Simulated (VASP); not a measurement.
# TiRh3 (Pm-3m) in VASP: a series of runs

The runs below take TiRh3 through single point, with PBEsol.

Everything below comes from runs of VASP 6.6.1. Logs are shortened: lines on timing, memory, paths and dates and some standing lists are left out, and cuts for length are marked.

### Step 1. The cell of the first run

Symmetry: Pm-3m, No. 221, cubic system. The conventional cell has a = 3.722 Å, b = 3.722 Å, c = 3.722 Å, α = 90.00°, β = 90.00°, γ = 90.00°. Within 3.5 Å of Ti (site symmetry m-3m) lie 12 Rh at 2.63 Å. Rh (site symmetry 4/mmm) has 4 Ti at 2.63 Å and 8 Rh at 2.63 Å within 3.5 Å.

### Step 2. Single point, PBEsol (12.89 Å³/atom)

The input, INCAR:

```
SYSTEM = TiRh3
  PREC = Accurate
  ENCUT = 520
  EDIFF = 1E-6
  ISMEAR = 0
  SIGMA = 0.1
  LREAL = .FALSE.
  LASPH = .TRUE.
  NELM = 100
  ALGO = Fast
  ISIF = 2
  LWAVE = .FALSE.
  LCHARG = .TRUE.
  GGA = PS
  LELF = .TRUE.
  LVHAR = .TRUE.
  NBANDS = 36
```

The input, KPOINTS:

```
Automatic mesh
0
G
  12 12 12
  0 0 0
```

The input, POSCAR:

```
TiRh3
1.0
    3.7221293968      0.0000000000      0.0000000000
    0.0000000000      3.7221293968      0.0000000000
    0.0000000000      0.0000000000      3.7221293968
Ti Rh
1 3
Direct
    0.0000000000      0.0000000000      0.0000000000
    0.0000000000      0.5000000000      0.5000000000
    0.5000000000      0.0000000000      0.5000000000
    0.5000000000      0.5000000000      0.0000000000
```

Potentials or basis: VASP PAW PBE potentials, release 64 (Ti_sv, Rh_pv).

The run is started by

```
> cat potpaw_PBE.64/Ti_sv/POTCAR potpaw_PBE.64/Rh_pv/POTCAR > POTCAR
> mpirun -np 1 vasp_std > vasp.out
```

OUTCAR:

```text
SYSTEM = TiRh3
   PREC = Accurate
   ENCUT = 520
   EDIFF = 1E-6
   ISMEAR = 0
   LREAL = .FALSE.
   LASPH = .TRUE.
   NELM = 100
   ISIF = 2
   GGA = PS

 ion  position               nearest neighbor table
   1  0.000  0.000  0.000-   2 2.63   3 2.63   4 2.63   2 2.63   3 2.63   2 2.63   4 2.63   2 2.63
                             3 2.63   4 2.63   3 2.63   4 2.63
   2  0.000  0.500  0.500-   1 2.63   3 2.63   4 2.63   1 2.63   4 2.63   1 2.63   3 2.63   1 2.63
                             3 2.63   4 2.63   4 2.63   3 2.63
   3  0.500  0.000  0.500-   1 2.63   2 2.63   4 2.63   1 2.63   4 2.63   2 2.63   4 2.63   4 2.63
                             1 2.63   2 2.63   1 2.63   2 2.63
   4  0.500  0.500  0.000-   1 2.63   2 2.63   3 2.63   2 2.63   3 2.63   1 2.63   3 2.63   3 2.63
                             1 2.63   2 2.63   2 2.63   1 2.63

  LATTYP: Found a simple cubic cell.
 ALAT       =     3.7221293968

  Lattice vectors:

 A1 = (   3.7221293968,   0.0000000000,   0.0000000000)
 A2 = (   0.0000000000,   3.7221293968,   0.0000000000)
 A3 = (   0.0000000000,   0.0000000000,   3.7221293968)

Analysis of symmetry for initial positions (statically):
=====================================================================
 Subroutine PRICEL returns:
 Original cell was already a primitive cell.

 Routine SETGRP: Setting up the symmetry group for a
 simple cubic supercell.

 Subroutine GETGRP returns: Found 48 space group operations
 (whereof 48 operations were pure point group operations)
 out of a pool of 48 trial point group operations.

The static configuration has the point symmetry O_h .

Analysis of symmetry for dynamics (positions and initial velocities):
=====================================================================
 Subroutine PRICEL returns:
 Original cell was already a primitive cell.

 Routine SETGRP: Setting up the symmetry group for a
 simple cubic supercell.

 Subroutine GETGRP returns: Found 48 space group operations
 (whereof 48 operations were pure point group operations)
 out of a pool of 48 trial point group operations.

The dynamic configuration has the point symmetry O_h .

 Subroutine INISYM returns: Found 48 space group operations
 (whereof 48 operations are pure point group operations),
 and found     1 'primitive' translations

----------------------------------------------------------------------------------------

                                     Primitive cell

  volume of cell :      51.5673

[... 95 lines left out ...]
   NSW    =      0    number of steps for IOM
   IBRION =     -1    ionic relax: 0-MD 1-quasi-New 2-CG
   NFREE  =      0    steps in history (QN), initial steepest desc. (CG)
   ISIF   =      2    stress and relaxation
   ISYM   =      2    0-nonsym 1-usesym 2-fastsym
   POTIM  = 0.5000    time-step for ionic-motion
   TEBEG  =    0.0;   TEEND  =   0.0 temperature during run
   PSTRESS=    0.0 pullay stress
   NELECT =      57.0000    total number of electrons
   NUPDOWN=      -1.0000    fix difference up-down
   EMIN   =  10.00;   EMAX   =-10.00  energy-range for DOS
   EFERMI =   0.00;   METHOD = LEGACY
   ISMEAR =     0;   SIGMA  =   0.10  broadening in eV -4-tet -1-fermi 0-gaus
   EFERMI_NEDOS =   21; number of points for ismear=-14 and -15
   IALGO  =     68    algorithm
   IMIX   =      4    mixing-type and parameters
     AMIX     =   0.40;   BMIX     =  1.00
     AMIX_MAG =   1.60;   BMIX_MAG =  1.00
  volume/ion in A,a.u.               =      12.89        87.00
  Fermi-wavevector in a.u.,A,eV,Ry     =   1.692680  3.198702 38.982966  2.865167
  Thomas-Fermi vector in A             =   2.774223
   LORBIT       =      0    0 simple, 1 ext, 2 COOP (PROOUT), +10 PAW based schemes
   GGA     = PS    functional components
   LHFCALC =     F    Hartree Fock is set to
   AEXX    =    0.0000 exact exchange contribution
   IVDW    =     0    specifies the selected vdW correction
   LEPSILON=     F    determine dielectric tensor
   LRPA    =     F    only Hartree local field effects (RPA)
 non-spin polarized calculation
 RMM-DIIS sequential band-by-band and
 Gauss-broadening in eV      SIGMA  =   0.10
  energy-cutoff  :      520.00
  volume of cell :       51.57
 maximum number of plane-waves:      1409
 NGX is ok and might be reduce to    28
   NGX = 13   NGY = 13   NGZ = 13

 number of electron      56.9999962 magnetization

 Free energy of the ion-electron system (eV)
  ---------------------------------------------------
  ext. energy  EPLUGINS =         0.00000000
  ---------------------------------------------------
  free energy    TOTEN  =       -35.13110689 eV

  energy without entropy =      -35.11519828  energy(sigma->0) =      -35.12315259

 E-fermi :  12.4142     XC(G=0): -14.2647

 val. band max:       12.4107200592   @ k =   0.5000   0.4167   0.1667
 cond. band min:      12.4142425188   @ k =   0.4167   0.3333   0.0833
 fundamental gap:      0.0035224596
 Fermi energy:        12.4141934091

 k-point     1 :       0.0000    0.0000    0.0000
  band No.  band energies     occupation
      1     -44.1186      2.00000
      2     -34.3219      2.00000
      3     -34.3219      2.00000
      4     -34.3219      2.00000
      5     -33.9425      2.00000
      6     -33.9425      2.00000
[... 925 lines left out ...]
     35      15.9971      0.00000
     36      18.0269      0.00000

 [... further k-points ...]

------------------------ aborting loop because EDIFF is reached ----------------------------------------

  FORCE on cell =-STRESS in cart. coord.  units (eV):
  Direction    XX          YY          ZZ          XY          YZ          ZX
  --------------------------------------------------------------------------------------
  -------------------------------------------------------------------------------------
  Total        5.9742926      5.9742926      5.9742926      0.0000000      0.0000000     -0.0000000
  in kB      185.6191029    185.6191029    185.6191029      0.0000000      0.0000000     -0.0000000
  external PRESSURE =     185.6191029 kB  Pullay stress =       0.0000000 kB

 VOLUME and BASIS-vectors are now :
 -----------------------------------------------------------------------------
  energy-cutoff  :      520.00
  volume of cell :       51.57
      direct lattice vectors                 reciprocal lattice vectors
     3.722129397  0.000000000  0.000000000     0.268663416  0.000000000  0.000000000
     0.000000000  3.722129397  0.000000000     0.000000000  0.268663416  0.000000000
     0.000000000  0.000000000  3.722129397     0.000000000  0.000000000  0.268663416

 POSITION                                       TOTAL-FORCE (eV/Angst)
 -----------------------------------------------------------------------------------
      0.00000      0.00000      0.00000         0.000000      0.000000      0.000000
      0.00000      1.86106      1.86106         0.000000      0.000000      0.000000
      1.86106      0.00000      1.86106         0.000000      0.000000      0.000000
      1.86106      1.86106      0.00000         0.000000      0.000000      0.000000
 -----------------------------------------------------------------------------------
    total drift:                                0.000000      0.000000      0.000000

  FREE ENERGIE OF THE ION-ELECTRON SYSTEM (eV)
  ---------------------------------------------------
  free  energy   TOTEN  =       -35.1311068929 eV

  energy  without entropy=      -35.1151982835  energy(sigma->0) =      -35.12315259
```

Run time: 2.3 min. Hardware: 1 thread of AMD EPYC 9R45 (Zen 5), shared host; peak memory 0.21 GiB.

Results:

* Free energy: -35.1311 eV
* Pressure: 18.6 GPa
* Band gap on the k mesh: zero (an odd number of electrons rules out a gap without spin polarisation)

Levels at points of the mesh, in eV from the Fermi level:
| k point | band 27 | band 28 | band 29 | band 30 | band 31 | band 32 |
| --- | --- | --- | --- | --- | --- | --- |
| (0.00, 0.00, 0.00) | 1.51 | 1.51 | 1.51 | 2.97 | 2.97 | 3.71 |
| (0.50, 0.00, 0.00) | -1.22 | -1.03 | 0.13 | 1.14 | 1.14 | 1.52 |
| (0.50, 0.50, 0.00) | -1.71 | -1.32 | -0.85 | -0.82 | 1.58 | 1.58 |
| (0.50, 0.50, 0.50) | 1.02 | 1.02 | 1.02 | 1.16 | 1.16 | 1.16 |

Caveat: the cell stands under pressure; the PAW data sets were made with another functional, which shifts forces and pressure a little.

### Step 3. Single point, PBEsol (13.30 Å³/atom)

This run uses another cell than the first one, of 13.30 Å³/atom.

The input, INCAR:

```
  ALGO = Fast
  EDIFF = 1E-7
  ENCUT = 520
  GGA = PS
  ISIF = 2
  ISMEAR = 0
  LASPH = True
  LCHARG = False
  LREAL = False
  LWAVE = False
  NBANDS = 36
  NELM = 100
  PREC = Accurate
  SIGMA = 0.1
```

The input, KPOINTS:

```
k-points
0
Gamma
  12 12 12
```

The input, POSCAR:

```
TiRh3
1.0
    3.7613125856      0.0000000000      0.0000000000
    0.0000000000      3.7613125856      0.0000000000
    0.0000000000      0.0000000000      3.7613125856
Ti Rh
1 3
Direct
    0.0000000000      0.0000000000      0.0000000000
    0.0000000000      0.5000000000      0.5000000000
    0.5000000000      0.0000000000      0.5000000000
    0.5000000000      0.5000000000      0.0000000000
```

Potentials or basis: VASP PAW PBE potentials, release 64 (Ti_sv, Rh_pv).

The run is started by

```
> cat potpaw_PBE.64/Ti_sv/POTCAR potpaw_PBE.64/Rh_pv/POTCAR > POTCAR
> mpirun -np 1 vasp_std > vasp.out
```

It took 2.9 min on 1 thread of AMD EPYC 9R45 (Zen 5), shared host; peak memory 0.22 GiB.

It converged, with:

| Item | Value |
| --- | --- |
| Free energy | -35.2698 eV |
| Pressure | 8.5 GPa |
| Band gap on the k mesh | zero (an odd number of electrons rules out a gap without spin polarisation) |

Levels at points of the mesh, in eV from the Fermi level:
```
           k point  band 25  band 26  band 27  band 28  band 29  band 30  band 31  band 32  band 33  band 34
(0.00, 0.00, 0.00)    -0.20     0.92     1.43     1.43     1.43     2.86     2.86     3.56     3.56     3.74
(0.50, 0.00, 0.00)    -1.33    -1.17    -1.17    -0.98     0.12     1.12     1.12     1.43     1.80     2.13
(0.50, 0.50, 0.00)    -1.73    -1.63    -1.63    -1.25    -0.81    -0.79     1.54     1.54     1.65     3.60
(0.50, 0.50, 0.50)    -1.67     0.97     0.97     0.97     0.97     1.12     1.12     1.12     2.72     2.72
```

Caveat: the cell stands under pressure; the PAW data sets were made with another functional, which shifts forces and pressure a little.

### Step 4. Single point, PBEsol (14.13 Å³/atom)

This run uses another cell than the first one, of 14.13 Å³/atom.

The input, INCAR:

```
ALGO = Fast
EDIFF = 1E-7
ENCUT = 520
GGA = PS
ISIF = 2
ISMEAR = 0
LASPH = True
LCHARG = False
LREAL = False
LWAVE = False
NBANDS = 36
NELM = 100
PREC = Accurate
SIGMA = 0.1
```

KPOINTS is that of step 3.

The input, POSCAR:

```
TiRh3
1.0
    3.8373191764      0.0000000000      0.0000000000
    0.0000000000      3.8373191764      0.0000000000
    0.0000000000      0.0000000000      3.8373191764
Ti Rh
1 3
Direct
    0.0000000000      0.0000000000      0.0000000000
    0.0000000000      0.5000000000      0.5000000000
    0.5000000000      0.0000000000      0.5000000000
    0.5000000000      0.5000000000      0.0000000000
```

The run is started by

```
> cat potpaw_PBE.64/Ti_sv/POTCAR potpaw_PBE.64/Rh_pv/POTCAR > POTCAR
> mpirun -np 1 vasp_std > vasp.out
```

It took 3.6 min on 1 thread of AMD EPYC 9R45 (Zen 5), shared host; peak memory 0.23 GiB.

Results (log left out):

| Property | Result |
| --- | --- |
| Free energy | -35.2765 eV |
| Pressure | -7.2 GPa |
| Band gap on the k mesh | zero (an odd number of electrons rules out a gap without spin polarisation) |

Levels at points of the mesh, in eV from the Fermi level:
```csv
k point,band 25,band 26,band 27,band 28,band 29,band 30,band 31,band 32,band 33,band 34
"(0.00, 0.00, 0.00)",-0.19,0.82,1.28,1.28,1.28,2.63,2.63,3.28,3.28,3.54
"(0.50, 0.00, 0.00)",-1.21,-1.08,-1.08,-0.89,0.10,1.06,1.06,1.29,1.71,1.98
"(0.50, 0.50, 0.00)",-1.57,-1.48,-1.48,-1.13,-0.74,-0.73,1.45,1.45,1.57,3.29
"(0.50, 0.50, 0.50)",-1.52,0.86,0.86,0.86,0.98,1.04,1.04,1.04,2.50,2.50
```

Caveat: the cell stands under tension; the PAW data sets were made with another functional, which shifts forces and pressure a little.

### Step 5. Single point, PBEsol (14.54 Å³/atom)

This run uses another cell than the first one, of 14.54 Å³/atom.

The input, INCAR:

```
SYSTEM = TiRh3
  PREC = Accurate
  ENCUT = 520
  EDIFF = 1E-6
  ISMEAR = 0
  SIGMA = 0.1
  LREAL = .False.
  LASPH = .True.
  NELM = 80
  ALGO = Fast
  ISIF = 2
  LWAVE = .False.
  LCHARG = .False.
  GGA = PS
  NBANDS = 36
```

The input, KPOINTS:

```
regular mesh
0
Gamma
  12 12 12
  0 0 0
```

The input, POSCAR:

```
TiRh3
1.0
    3.8742187398      0.0000000000      0.0000000000
    0.0000000000      3.8742187398      0.0000000000
    0.0000000000      0.0000000000      3.8742187398
Ti Rh
1 3
Direct
    0.0000000000      0.0000000000      0.0000000000
    0.0000000000      0.5000000000      0.5000000000
    0.5000000000      0.0000000000      0.5000000000
    0.5000000000      0.5000000000      0.0000000000
```

The run is started by

```
> cat potpaw_PBE.64/Ti_sv/POTCAR potpaw_PBE.64/Rh_pv/POTCAR > POTCAR
> mpirun -np 1 vasp_std > vasp.out
```

Run time: 2.9 min. Hardware: 1 thread of AMD EPYC 9R45 (Zen 5), shared host; peak memory 0.24 GiB.

The run converged. Its results:

```yaml
Free_energy: -35.1725 eV
Pressure: -13.2 GPa
Band_gap_on_the_k_mesh: zero (an odd number of electrons rules out a gap without spin polarisation)
```

Levels at points of the mesh, in eV from the Fermi level:
```tsv
k point	band 26	band 27	band 28	band 29	band 30	band 31	band 32	band 33
(0.00, 0.00, 0.00)	0.77	1.22	1.22	1.22	2.53	2.53	3.15	3.15
(0.50, 0.00, 0.00)	-1.04	-1.04	-0.85	0.09	1.03	1.03	1.22	1.66
(0.50, 0.50, 0.00)	-1.42	-1.42	-1.07	-0.71	-0.70	1.41	1.41	1.53
(0.50, 0.50, 0.50)	0.82	0.82	0.82	1.00	1.02	1.02	1.02	2.40
```

Caveat: the cell stands under tension; the PAW data sets were made with another functional, which shifts forces and pressure a little.

### Step 6. Overview

```csv
cell,further INCAR settings,gap on the mesh (eV),pressure (GPa)
"a = 3.722 Å, 4 atoms",ALGO = Fast; EDIFF = 1e-06; NBANDS = 36,none,18.6
"a = 3.761 Å, 4 atoms",ALGO = Fast; EDIFF = 1e-07; NBANDS = 36,none,8.5
"a = 3.837 Å, 4 atoms",ALGO = Fast; EDIFF = 1e-07; NBANDS = 36,none,-7.2
"a = 3.874 Å, 4 atoms",ALGO = Fast; EDIFF = 1e-06; NBANDS = 36,none,-13.2
```

Alike in all rows: task single point; level PBEsol; potentials or basis VASP PAW PBE potentials, release 64 (Ti_sv, Rh_pv); no spin polarisation; k mesh 12 × 12 × 12; cutoff (eV) 520; smearing gaussian 0.1 eV.

Caveats: the PAW data sets were made with another functional, which shifts forces and pressure a little; the cell stands under pressure (at least some runs); the cell stands under tension (at least some runs).

Absolute energies hang on the potentials; compare differences alone.
